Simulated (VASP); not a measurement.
# NbRu in VASP: further runs

NbRu is run at these levels: PBEsol; tasks: single point.

All numbers are computed with VASP 6.6.1; they aren't measurements. Logs are shortened: lines on timing, memory, paths and dates and some standing lists are left out, and cuts for length are marked.

### 1 The cell of the first run

It takes space group P4/mmm (No. 123, tetragonal). The conventional cell has a = 3.104 Å, b = 3.104 Å, c = 3.343 Å, α = 90.00°, β = 90.00°, γ = 90.00°. Within 3.6 Å of Nb (site symmetry 4/mmm) lie 8 Ru at 2.76 Å and 6 Nb at 3.10 to 3.34 Å. Within 3.6 Å of Ru (site symmetry 4/mmm) lie 8 Nb at 2.76 Å and 6 Ru at 3.10 to 3.34 Å.

### 2 Single point, PBEsol (strain -0.025 along x and y, +0.050 along z)

Input file INCAR:

```
SYSTEM = NbRu
PREC = Accurate
ENCUT = 520
EDIFF = 1E-7
ISMEAR = 0
SIGMA = 0.15
LREAL = .False.
LASPH = .True.
NELM = 80
ALGO = Fast
ISIF = 2
LWAVE = .False.
LCHARG = .False.
GGA = PS
NBANDS = 20
```

Input file KPOINTS:

```
regular mesh
0
Gamma
  16 16 16
  0 0 0
```

Input file POSCAR:

```
NbRu
1.0
    3.1044000000      0.0000000000      0.0000000000
    0.0000000000      3.1044000000      0.0000000000
    0.0000000000      0.0000000000      3.3432000000
Nb Ru
1 1
Direct
    0.0000000000      0.0000000000      0.0000000000
    0.5000000000      0.5000000000      0.5000000000
```

Potentials or basis: VASP PAW PBE potentials, release 64 (Nb_sv, Ru_pv).

On the command line:

```bash
$ cat potpaw_PBE.64/Nb_sv/POTCAR potpaw_PBE.64/Ru_pv/POTCAR > POTCAR
$ mpirun -np 1 vasp_std > vasp.out
```

OUTCAR:

```text
SYSTEM = NbRu
   PREC = Accurate
   ENCUT = 520
   EDIFF = 1E-7
   ISMEAR = 0
   LREAL = .False.
   LASPH = .True.
   NELM = 80
   ISIF = 2
   GGA = PS

 ion  position               nearest neighbor table
   1  0.000  0.000  0.000-   2 2.76   2 2.76   2 2.76   2 2.76   2 2.76   2 2.76   2 2.76   2 2.76

   2  0.500  0.500  0.500-   1 2.76   1 2.76   1 2.76   1 2.76   1 2.76   1 2.76   1 2.76   1 2.76

  LATTYP: Found a simple tetragonal cell.
 ALAT       =     3.1044000000
 C/A-ratio  =     1.0769230769

  Lattice vectors:

 A1 = (   3.1044000000,   0.0000000000,   0.0000000000)
 A2 = (   0.0000000000,   3.1044000000,   0.0000000000)
 A3 = (   0.0000000000,   0.0000000000,   3.3432000000)

Analysis of symmetry for initial positions (statically):
=====================================================================
 Subroutine PRICEL returns:
 Original cell was already a primitive cell.

 Routine SETGRP: Setting up the symmetry group for a
 simple tetragonal supercell.

 Subroutine GETGRP returns: Found 16 space group operations
 (whereof 16 operations were pure point group operations)
 out of a pool of 16 trial point group operations.

The static configuration has the point symmetry D_4h.

Analysis of symmetry for dynamics (positions and initial velocities):
=====================================================================
 Subroutine PRICEL returns:
 Original cell was already a primitive cell.

 Routine SETGRP: Setting up the symmetry group for a
 simple tetragonal supercell.

 Subroutine GETGRP returns: Found 16 space group operations
 (whereof 16 operations were pure point group operations)
 out of a pool of 16 trial point group operations.

The dynamic configuration has the point symmetry D_4h.

 Subroutine INISYM returns: Found 16 space group operations
 (whereof 16 operations are pure point group operations),
 and found     1 'primitive' translations

----------------------------------------------------------------------------------------

                                     Primitive cell

  volume of cell :      32.2194

  direct lattice vectors                    reciprocal lattice vectors
     3.104400000  0.000000000  0.000000000     0.322123438  0.000000000  0.000000000
     0.000000000  3.104400000  0.000000000     0.000000000  0.322123438  0.000000000
     0.000000000  0.000000000  3.343200000     0.000000000  0.000000000  0.299114621

  length of vectors
     3.104400000  3.104400000  3.343200000     0.322123438  0.322123438  0.299114621

[... 79 lines left out ...]
   NELM   =     80;   NELMIN=  2; NELMDL= -5     # of ELM steps
   EDIFF  = 0.1E-06   stopping-criterion for ELM
   LREAL  =      F    real-space projection
   EDIFFG = 0.1E-05   stopping-criterion for IOM
   NSW    =      0    number of steps for IOM
   IBRION =     -1    ionic relax: 0-MD 1-quasi-New 2-CG
   NFREE  =      0    steps in history (QN), initial steepest desc. (CG)
   ISIF   =      2    stress and relaxation
   ISYM   =      2    0-nonsym 1-usesym 2-fastsym
   POTIM  = 0.5000    time-step for ionic-motion
   TEBEG  =    0.0;   TEEND  =   0.0 temperature during run
   PSTRESS=    0.0 pullay stress
   NELECT =      27.0000    total number of electrons
   NUPDOWN=      -1.0000    fix difference up-down
   EMIN   =  10.00;   EMAX   =-10.00  energy-range for DOS
   EFERMI =   0.00;   METHOD = LEGACY
   ISMEAR =     0;   SIGMA  =   0.15  broadening in eV -4-tet -1-fermi 0-gaus
   EFERMI_NEDOS =   21; number of points for ismear=-14 and -15
   IALGO  =     68    algorithm
   IMIX   =      4    mixing-type and parameters
     AMIX     =   0.40;   BMIX     =  1.00
     AMIX_MAG =   1.60;   BMIX_MAG =  1.00
  volume/ion in A,a.u.               =      16.11       108.71
  Fermi-wavevector in a.u.,A,eV,Ry     =   1.543442  2.916682 32.411959  2.382212
  Thomas-Fermi vector in A             =   2.649104
   LORBIT       =      0    0 simple, 1 ext, 2 COOP (PROOUT), +10 PAW based schemes
   GGA     = PS    functional components
   LHFCALC =     F    Hartree Fock is set to
   AEXX    =    0.0000 exact exchange contribution
   IVDW    =     0    specifies the selected vdW correction
   LEPSILON=     F    determine dielectric tensor
   LRPA    =     F    only Hartree local field effects (RPA)
 non-spin polarized calculation
 RMM-DIIS sequential band-by-band and
 Gauss-broadening in eV      SIGMA  =   0.15
  energy-cutoff  :      520.00
  volume of cell :       32.22
 maximum number of plane-waves:       896
 NGX is ok and might be reduce to    24
   NGX = 11   NGY = 11   NGZ = 13

 number of electron      27.0000003 magnetization

 Free energy of the ion-electron system (eV)
  ---------------------------------------------------
  ext. energy  EPLUGINS =         0.00000000
  ---------------------------------------------------
  free energy    TOTEN  =       -21.43811832 eV

  energy without entropy =      -21.41046530  energy(sigma->0) =      -21.42429181

 E-fermi :  12.0885     XC(G=0): -13.2427

 val. band max:       12.0878466908   @ k =   0.4375   0.0625   0.2500
 cond. band min:      12.0918466951   @ k =   0.4375   0.4375   0.1250
 fundamental gap:      0.0040000044
 Fermi energy:        12.0885054035

 k-point     1 :       0.0000    0.0000    0.0000
  band No.  band energies     occupation
      1     -43.3255      2.00000
      2     -30.7966      2.00000
      3     -30.7770      2.00000
      4     -30.7770      2.00000
      5     -19.2699      2.00000
      6     -19.1640      2.00000
[... 541 lines left out ...]
     19      16.8179      0.00000
     20      25.4361      0.00000

 [... further k-points ...]

------------------------ aborting loop because EDIFF is reached ----------------------------------------

  FORCE on cell =-STRESS in cart. coord.  units (eV):
  Direction    XX          YY          ZZ          XY          YZ          ZX
  --------------------------------------------------------------------------------------
  -------------------------------------------------------------------------------------
  Total       -2.2093281     -2.2093281     -1.4077980      0.0000000      0.0000000      0.0000000
  in kB     -109.8634144   -109.8634144    -70.0056723      0.0000000      0.0000000      0.0000000
  external PRESSURE =     -96.5775004 kB  Pullay stress =       0.0000000 kB

 VOLUME and BASIS-vectors are now :
 -----------------------------------------------------------------------------
  energy-cutoff  :      520.00
  volume of cell :       32.22
      direct lattice vectors                 reciprocal lattice vectors
     3.104400000  0.000000000  0.000000000     0.322123438  0.000000000  0.000000000
     0.000000000  3.104400000  0.000000000     0.000000000  0.322123438  0.000000000
     0.000000000  0.000000000  3.343200000     0.000000000  0.000000000  0.299114621

 POSITION                                       TOTAL-FORCE (eV/Angst)
 -----------------------------------------------------------------------------------
      0.00000      0.00000      0.00000         0.000000      0.000000      0.000000
      1.55220      1.55220      1.67160         0.000000      0.000000      0.000000
 -----------------------------------------------------------------------------------
    total drift:                                0.000000      0.000000     -0.000000

  FREE ENERGIE OF THE ION-ELECTRON SYSTEM (eV)
  ---------------------------------------------------
  free  energy   TOTEN  =       -21.4381183185 eV

  energy  without entropy=      -21.4104653047  energy(sigma->0) =      -21.42429181
```

OSZICAR:

```text
N       E                     dE             d eps       ncg     rms          rms(c)
DAV:   1     0.293684265041E+03    0.29368E+03   -0.15804E+04 16200   0.142E+03
DAV:   2    -0.117938095706E+02   -0.30548E+03   -0.29881E+03 17668   0.502E+02
DAV:   3    -0.223282634575E+02   -0.10534E+02   -0.10103E+02 24744   0.861E+01
[... 19 lines left out ...]
RMM:  23    -0.214381174737E+02   -0.49577E-06   -0.37075E-06 17374   0.724E-03    0.233E-03
RMM:  24    -0.214381177900E+02   -0.31633E-06   -0.24095E-06 16190   0.613E-03    0.167E-03
RMM:  25    -0.214381179807E+02   -0.19070E-06   -0.15773E-06 14888   0.478E-03    0.179E-03
RMM:  26    -0.214381182485E+02   -0.26775E-06   -0.11206E-06 14792   0.535E-03    0.442E-04
RMM:  27    -0.214381183185E+02   -0.69991E-07   -0.75701E-07 13258   0.384E-03
   1 F= -.21438118E+02 E0= -.21424292E+02  d E =-.276530E-01
```

stdout:

```text
POSCAR found type information on POSCAR NbRu
 POSCAR found :  2 types and       2 ions
[... 65 lines left out ...]
 num prob  num prob  num prob WARNING in EDDRMM: call to ZHEGV failed, returncode =   6  3     17
 num prob  num prob  num prob  num prob  num prob  num prob  num prob  num prob  num prob  num prob  num prob  num prob  num prob  num prob WARNING in EDDRMM: call to ZHEGV failed, returncode =   8  4     17
 num prob  num prob  num prob  num prob  num prob  num prob  num prob  num prob  num prob  num prob  num prob  num prob  num prob  num prob  num prob  num prob  num prob  num prob  num prob  num prob  num prob  num prob  num prob  num prob  num prob  num prob  num prob  num prob  num prob  num prob  num prob  num prob  num prob WARNING in EDDRMM: call to ZHEGV failed, returncode =   8  4     12
```

Wall time 2.7 min (1 thread of Intel Xeon 6975P-C (Granite Rapids), shared host); peak memory 0.35 GiB.

What came out:

```yaml
Free_energy: -21.4381 eV
Pressure: -9.7 GPa
Band_gap_on_the_k_mesh: zero (an odd number of electrons rules out a gap without spin polarisation)
```

Caveat: the cell differs from its parent crystal (strain -0.025 along x and y, +0.050 along z); the cell stands under tension; the PAW data sets were made with another functional, which shifts forces and pressure a little.

[end of part 1 of 3]
